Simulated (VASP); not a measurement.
# ScF3 (P4mm) in VASP: a series of runs

The runs below take ScF3 through single point, with r2SCAN.

Program: VASP 6.6.1. These are calculated values, not measurements. Logs are shortened: lines on timing, memory, paths and dates and some standing lists are left out, and cuts for length are marked.

## 1. The cell of the first run

It takes space group P4mm (No. 99, tetragonal). Conventional cell: a = 4.012 Å, b = 4.012 Å, c = 4.012 Å, α = 90.00°, β = 90.00°, γ = 90.00°. Sc (site symmetry 4mm) has 6 F at 1.93 to 2.08 Å within 2.6 Å. F (site symmetry 4mm) has 2 Sc at 1.93 to 2.08 Å within 2.6 Å. Within 2.7 Å of F (site symmetry 2mm) lie 2 Sc at 2.01 Å.

## 2. Single point, r2SCAN (all Sc atoms moved +0.075 Å, as atom 1 along Cartesian [1 0 0])

POSCAR reads:

```
ScF3
1.0
    4.0124500000      0.0000000000      0.0000000000
    0.0000000000      4.0124500000      0.0000000000
    0.0000000000      0.0000000000      4.0124500000
Sc F
1 3
Direct
    0.0186918217      0.0000000000      0.0000000000
    0.5000000000      0.0000000000      0.0000000000
    0.0000000000      0.5000000000      0.0000000000
    0.0000000000      0.0000000000      0.5000000000
```

INCAR.step1 reads:

```
ALGO = Normal ; EDIFF = 1E-4
ENCUT = 520 ; GGA = PE
ISMEAR = 0 ; LASPH = True
LCHARG = False ; LREAL = False
LWAVE = True ; NBANDS = 24
NELM = 60 ; PREC = Accurate
SIGMA = 0.05
```

INCAR.step2 reads:

```
ALGO = Normal ; EDIFF = 1E-6
ENCUT = 520 ; ISIF = 2
ISMEAR = 0 ; ISTART = 1
LASPH = True ; LCHARG = False
LMIXTAU = True ; LREAL = False
LWAVE = False ; METAGGA = R2SCAN
NBANDS = 24 ; NELM = 60
PREC = Accurate ; SIGMA = 0.05
```

KPOINTS reads:

```
k-points
0
Gamma
  6 6 6
```

Potentials or basis: VASP PAW PBE potentials, release 64 (Sc_sv, F).

Run with:

```sh
$ cat potpaw_PBE.64/Sc_sv/POTCAR potpaw_PBE.64/F/POTCAR > POTCAR
$ cp INCAR.step1 INCAR
$ mpirun -np 1 vasp_std > vasp.out
$ cp INCAR.step2 INCAR
$ mpirun -np 1 vasp_std > vasp.out
```

OUTCAR:

```text
EDIFF = 1E-6
   ENCUT = 520
   ISIF = 2
   ISMEAR = 0
   ISTART = 1
   LASPH = True
   LREAL = False
   METAGGA = R2SCAN
   NELM = 60
   PREC = Accurate

 ion  position               nearest neighbor table
   1  0.019  0.000  0.000-   2 1.93   3 2.01   4 2.01   4 2.01   3 2.01   2 2.08
   2  0.500  0.000  0.000-   1 1.93   1 2.08
   3  0.000  0.500  0.000-   1 2.01   1 2.01
   4  0.000  0.000  0.500-   1 2.01   1 2.01

  LATTYP: Found a simple cubic cell.
 ALAT       =     4.0124500000

  Lattice vectors:

 A1 = (   4.0124500000,   0.0000000000,   0.0000000000)
 A2 = (   0.0000000000,   4.0124500000,   0.0000000000)
 A3 = (   0.0000000000,   0.0000000000,   4.0124500000)

Analysis of symmetry for initial positions (statically):
=====================================================================
 Subroutine PRICEL returns:
 Original cell was already a primitive cell.

 Routine SETGRP: Setting up the symmetry group for a
 simple cubic supercell.

 Subroutine GETGRP returns: Found  8 space group operations
 (whereof  8 operations were pure point group operations)
 out of a pool of 48 trial point group operations.

The static configuration has the point symmetry C_4v.

Analysis of symmetry for dynamics (positions and initial velocities):
=====================================================================
 Subroutine PRICEL returns:
 Original cell was already a primitive cell.

 Routine SETGRP: Setting up the symmetry group for a
 simple cubic supercell.

 Subroutine GETGRP returns: Found  8 space group operations
 (whereof  8 operations were pure point group operations)
 out of a pool of 48 trial point group operations.

The dynamic configuration has the point symmetry C_4v.

 Subroutine INISYM returns: Found  8 space group operations
 (whereof  8 operations are pure point group operations),
 and found     1 'primitive' translations

----------------------------------------------------------------------------------------

                                     Primitive cell

  volume of cell :      64.5995

  direct lattice vectors                    reciprocal lattice vectors
     4.012450000  0.000000000  0.000000000     0.249224289  0.000000000  0.000000000
[... 87 lines left out ...]
   LASPH  =      T    aspherical Exc in radial PAW
   ENCUT  =  520.0 eV  38.22 Ry    6.18 a.u.   7.46  7.46  7.46*2*pi/ulx,y,z
   NELM   =     60;   NELMIN=  2; NELMDL=  0     # of ELM steps
   EDIFF  = 0.1E-05   stopping-criterion for ELM
   LREAL  =      F    real-space projection
   EDIFFG = 0.1E-04   stopping-criterion for IOM
   NSW    =      0    number of steps for IOM
   IBRION =     -1    ionic relax: 0-MD 1-quasi-New 2-CG
   NFREE  =      0    steps in history (QN), initial steepest desc. (CG)
   ISIF   =      2    stress and relaxation
   ISYM   =      2    0-nonsym 1-usesym 2-fastsym
   POTIM  = 0.5000    time-step for ionic-motion
   TEBEG  =    0.0;   TEEND  =   0.0 temperature during run
   PSTRESS=    0.0 pullay stress
   NELECT =      32.0000    total number of electrons
   NUPDOWN=      -1.0000    fix difference up-down
   EMIN   =  10.00;   EMAX   =-10.00  energy-range for DOS
   EFERMI =   0.00;   METHOD = LEGACY
   ISMEAR =     0;   SIGMA  =   0.05  broadening in eV -4-tet -1-fermi 0-gaus
   EFERMI_NEDOS =   21; number of points for ismear=-14 and -15
   IALGO  =     38    algorithm
   IMIX   =      4    mixing-type and parameters
     AMIX     =   0.40;   BMIX     =  1.00
     AMIX_MAG =   1.60;   BMIX_MAG =  1.00
  volume/ion in A,a.u.               =      16.15       108.98
  Fermi-wavevector in a.u.,A,eV,Ry     =   1.295334  2.447827 22.829091  1.677891
  Thomas-Fermi vector in A             =   2.426861
   LORBIT       =      0    0 simple, 1 ext, 2 COOP (PROOUT), +10 PAW based schemes
   METAGGA = R2SCAN    functional components
   LHFCALC =     F    Hartree Fock is set to
   AEXX    =    0.0000 exact exchange contribution
   IVDW    =     0    specifies the selected vdW correction
   LEPSILON=     F    determine dielectric tensor
   LRPA    =     F    only Hartree local field effects (RPA)
 non-spin polarized calculation
 Gauss-broadening in eV      SIGMA  =   0.05
  energy-cutoff  :      520.00
  volume of cell :       64.60
 maximum number of plane-waves:      1755
 NGX is ok and might be reduce to    30
   NGX = 15   NGY = 15   NGZ = 15

 number of electron      31.9999963 magnetization

 Free energy of the ion-electron system (eV)
  ---------------------------------------------------
  ext. energy  EPLUGINS =         0.00000000
  ---------------------------------------------------
  free energy    TOTEN  =       -37.58669747 eV

  energy without entropy =      -37.58669747  energy(sigma->0) =      -37.58669747

 E-fermi :  -3.8054     XC(G=0):  -8.6552

 val. band max:       -4.0588532315   @ k =   0.5000   0.5000   0.5000
 cond. band min:       3.0393906179   @ k =   0.0000   0.0000   0.0000
 fundamental gap:      7.0982438494
 Fermi energy:        -3.8054207266

 k-point     1 :       0.0000    0.0000    0.0000
  band No.  band energies     occupation
      1     -51.5829      2.00000
      2     -29.3413      2.00000
      3     -29.2792      2.00000
      4     -29.2792      2.00000
      5     -25.2651      2.00000
      6     -25.0049      2.00000
[... 637 lines left out ...]
     23      10.0552      0.00000
     24      12.4543      0.00000

 [... further k-points ...]

------------------------ aborting loop because EDIFF is reached ----------------------------------------

  FORCE on cell =-STRESS in cart. coord.  units (eV):
  Direction    XX          YY          ZZ          XY          YZ          ZX
  --------------------------------------------------------------------------------------
  -------------------------------------------------------------------------------------
  Total        1.3918547      0.8521045      0.8521045      0.0000000      0.0000000      0.0000000
  in kB       34.5203821     21.1336511     21.1336511      0.0000000      0.0000000      0.0000000
  external PRESSURE =      25.5958947 kB  Pullay stress =       0.0000000 kB

 VOLUME and BASIS-vectors are now :
 -----------------------------------------------------------------------------
  energy-cutoff  :      520.00
  volume of cell :       64.60
      direct lattice vectors                 reciprocal lattice vectors
     4.012450000  0.000000000  0.000000000     0.249224289  0.000000000  0.000000000
     0.000000000  4.012450000  0.000000000     0.000000000  0.249224289  0.000000000
     0.000000000  0.000000000  4.012450000     0.000000000  0.000000000  0.249224289

 POSITION                                       TOTAL-FORCE (eV/Angst)
 -----------------------------------------------------------------------------------
      0.07500      0.00000      0.00000        -0.883609      0.000000     -0.000000
      2.00623      0.00000      0.00000         0.854901     -0.000000      0.000000
      0.00000      2.00623      0.00000         0.014354     -0.000000      0.000000
      0.00000      0.00000      2.00623         0.014354     -0.000000      0.000000
 -----------------------------------------------------------------------------------
    total drift:                               -0.011459      0.000000      0.000000

  FREE ENERGIE OF THE ION-ELECTRON SYSTEM (eV)
  ---------------------------------------------------
  free  energy   TOTEN  =       -37.5866974694 eV

  energy  without entropy=      -37.5866974694  energy(sigma->0) =      -37.58669747
```

Run time: 3.4 min. Hardware: 1 thread of Intel Xeon Platinum 8488C (Sapphire Rapids), shared host; peak memory 0.2 GiB.

Results:

```
Free energy            : -37.5867 eV
Pressure               : 2.6 GPa
Largest force          : 0.884 eV/Å
Band gap on the k mesh : 7.10 eV (least direct gap 7.64 eV)
```

Forces on the atoms (eV/Å):
```
Sc  -0.884  0.000  0.000
F    0.855  0.000  0.000
F    0.014  0.000  0.000
F    0.014  0.000  0.000
```

Caveat: the cell differs from its parent crystal (all Sc atoms moved +0.075 Å, as atom 1 along Cartesian [1 0 0]); the PAW data sets were made with another functional, which shifts forces and pressure a little. A k mesh can miss the band edges.

## 3. Single point, r2SCAN (all Sc atoms moved +0.113 Å, as atom 1 along Cartesian [1 0 0])

POSCAR: that of step 2 with these lines changed.

```diff
@@ -8,3 +8,3 @@
 Direct
-    0.0186918217      0.0000000000      0.0000000000
+    0.0280377326      0.0000000000      0.0000000000
     0.5000000000      0.0000000000      0.0000000000
```

INCAR.step1 reads:

```
PREC = Accurate ; ENCUT = 520
ISMEAR = 0 ; SIGMA = 0.05
LREAL = False ; LASPH = True
NELM = 80 ; NBANDS = 24
GGA = PE ; ALGO = Normal
EDIFF = 1E-4 ; LWAVE = True
LCHARG = False
```

INCAR.step2 reads:

```
PREC = Accurate ; ENCUT = 520
EDIFF = 1E-6 ; ISMEAR = 0
SIGMA = 0.05 ; LREAL = False
LASPH = True ; NELM = 80
ALGO = Normal ; ISIF = 2
LWAVE = False ; LCHARG = False
METAGGA = R2SCAN ; LMIXTAU = True
NBANDS = 24 ; ISTART = 1
```

KPOINTS reads:

```
Automatic mesh
0
Gamma
  6 6 6
```

Potentials or basis: VASP PAW PBE potentials, release 64 (Sc_sv, F).

Run with:

```sh
$ cat potpaw_PBE.64/Sc_sv/POTCAR potpaw_PBE.64/F/POTCAR > POTCAR
$ cp INCAR.step1 INCAR
$ mpirun -np 1 vasp_std > vasp.out
$ cp INCAR.step2 INCAR
$ mpirun -np 1 vasp_std > vasp.out
```

It took 3.6 min on 1 thread of Intel Xeon Platinum 8488C (Sapphire Rapids), shared host; peak memory 0.2 GiB.

The run converged. Its results:

```
Free energy            : -37.5439 eV
Pressure               : 3.0 GPa
Largest force          : 1.404 eV/Å
Band gap on the k mesh : 7.11 eV (least direct gap 7.65 eV)
```

Forces in eV/Å, atoms in the order of the input:
```
Sc  -1.404  0.000  0.000
F    1.357  0.000  0.000
F    0.023  0.000  0.000
F    0.023  0.000  0.000
```

Stress tensor (GPa, compression positive):
```
5.04 0.00 0.00
0.00 1.96 0.00
0.00 0.00 1.96
```

Levels at points of the mesh, in eV from the valence-band top:
```
           k point  band 12  band 13  band 14  band 15  band 16  band 17  band 18  band 19  band 20  band 21
(0.00, 0.00, 0.00)    -0.72    -0.61    -0.60    -0.54    -0.54     7.11     7.20     7.20     8.54     8.74
(0.50, 0.00, 0.00)    -1.22    -1.21    -0.72    -0.53    -0.53     7.15     8.04     8.04     8.77    10.07
(0.00, 0.50, 0.00)    -1.12    -1.11    -0.76    -0.69    -0.60     7.23     7.96     7.98     8.82    10.01
(0.50, 0.50, 0.00)    -1.13    -1.10    -0.94    -0.93    -0.08     8.00     8.08     8.64     9.46    11.53
(0.00, 0.50, 0.50)    -1.17    -1.17    -1.01    -1.01     0.00     8.02     8.02     8.61     9.43    11.50
(0.50, 0.50, 0.50)    -2.28    -2.21    -0.08    -0.08     0.00     8.65     8.69     8.69    11.50    11.54
```

Caveat: the cell differs from its parent crystal (all Sc atoms moved +0.113 Å, as atom 1 along Cartesian [1 0 0]); the PAW data sets were made with another functional, which shifts forces and pressure a little.

## 4. Single point, r2SCAN (all Sc atoms moved +0.037 Å, as atom 1 along Cartesian [1 0 0])

POSCAR: that of step 3 with these lines changed.

```diff
@@ -8,3 +8,3 @@
 Direct
-    0.0280377326      0.0000000000      0.0000000000
+    0.0093459109      0.0000000000      0.0000000000
     0.5000000000      0.0000000000      0.0000000000
```

INCAR.step1 reads:

```
SYSTEM = ScF3
PREC     = Accurate       ! precision mode
ENCUT    = 520            ! plane-wave cutoff, eV
ISMEAR   = 0              ! smearing method
SIGMA    = 0.05           ! smearing width, eV
LREAL    = .False.        ! projectors in reciprocal space
LASPH    = .True.         ! aspherical terms in the spheres
NELM     = 80             ! most SCF steps
NBANDS   = 24             ! bands
GGA      = PE             ! functional
ALGO     = Normal         ! electronic algorithm
EDIFF    = 1E-4           ! SCF threshold, eV
LWAVE    = .True.         ! write WAVECAR
LCHARG   = .False.        ! write CHGCAR
```

INCAR.step2 reads:

```
SYSTEM = ScF3
PREC     = Accurate       ! precision mode
ENCUT    = 520            ! plane-wave cutoff, eV
EDIFF    = 1E-6           ! SCF threshold, eV
ISMEAR   = 0              ! smearing method
SIGMA    = 0.05           ! smearing width, eV
LREAL    = .False.        ! projectors in reciprocal space
LASPH    = .True.         ! aspherical terms in the spheres
NELM     = 80             ! most SCF steps
ALGO     = Normal         ! electronic algorithm
ISIF     = 2              ! what is computed and relaxed
LWAVE    = .False.        ! write WAVECAR
LCHARG   = .False.        ! write CHGCAR
METAGGA  = R2SCAN         ! meta-GGA
LMIXTAU  = .True.       
NBANDS   = 24             ! bands
ISTART   = 1
```

KPOINTS reads:

```
regular mesh
0
Gamma
  6 6 6
  0 0 0
```

Run with:

```sh
$ cat potpaw_PBE.64/Sc_sv/POTCAR potpaw_PBE.64/F/POTCAR > POTCAR
$ cp INCAR.step1 INCAR
$ mpirun -np 1 vasp_std > vasp.out
$ cp INCAR.step2 INCAR
$ mpirun -np 1 vasp_std > vasp.out
```

Run time: 3.8 min. Hardware: 1 thread of Intel Xeon Platinum 8488C (Sapphire Rapids), shared host; peak memory 0.2 GiB.

The run converged. Its results:

```yaml
Free_energy: -37.6108 eV
Pressure: 2.3 GPa
Largest_force: 0.418 eV/Å
Band_gap_on_the_k_mesh: 7.09 eV (least direct gap 7.62 eV)
```

Forces in eV/Å, atoms in the order of the input:
```
Sc  -0.418  0.000  0.000
F    0.418  0.000  0.000
F    0.000  0.000  0.000
F    0.000  0.000  0.000
```

Stress tensor (GPa, compression positive):
```
2.53 0.00 0.00
0.00 2.21 0.00
0.00 0.00 2.21
```

Levels at points of the mesh, in eV from the valence-band top:
```
           k point  band 13  band 14  band 15  band 16  band 17  band 18  band 19  band 20
(0.00, 0.00, 0.00)    -0.58    -0.53    -0.53    -0.53     7.09     7.10     7.10     8.60
(0.50, 0.00, 0.00)    -1.13    -0.70    -0.53    -0.53     7.13     7.97     7.97     8.75
(0.00, 0.50, 0.00)    -1.12    -0.71    -0.55    -0.54     7.14     7.96     7.96     8.75
(0.50, 0.50, 0.00)    -1.10    -0.93    -0.93    -0.01     8.00     8.01     8.63     9.43
(0.00, 0.50, 0.50)    -1.10    -0.94    -0.94     0.00     8.00     8.00     8.62     9.43
(0.50, 0.50, 0.50)    -2.21    -0.01    -0.01     0.00     8.67     8.67     8.67    11.56
```

Caveat: the cell differs from its parent crystal (all Sc atoms moved +0.037 Å, as atom 1 along Cartesian [1 0 0]); the PAW data sets were made with another functional, which shifts forces and pressure a little. A k mesh can miss the band edges.

## 5. The runs side by side

| cell | gap on the mesh (eV) | pressure (GPa) | largest force (eV/Å) |
| --- | --- | --- | --- |
| as given, atomic positions A | 7.10 | 2.6 | 0.88 |
| as given, atomic positions B | 7.11 | 3.0 | 1.40 |
| as given, atomic positions C | 7.09 | 2.3 | 0.42 |

Alike in all rows: task single point; level r2SCAN; potentials or basis VASP PAW PBE potentials, release 64 (Sc_sv, F); no spin polarisation; k mesh 6 × 6 × 6; cutoff (eV) 520; smearing gaussian 0.05 eV.

Caveats: the PAW data sets were made with another functional, which shifts forces and pressure a little.

Absolute energies hang on the potentials; compare differences alone.
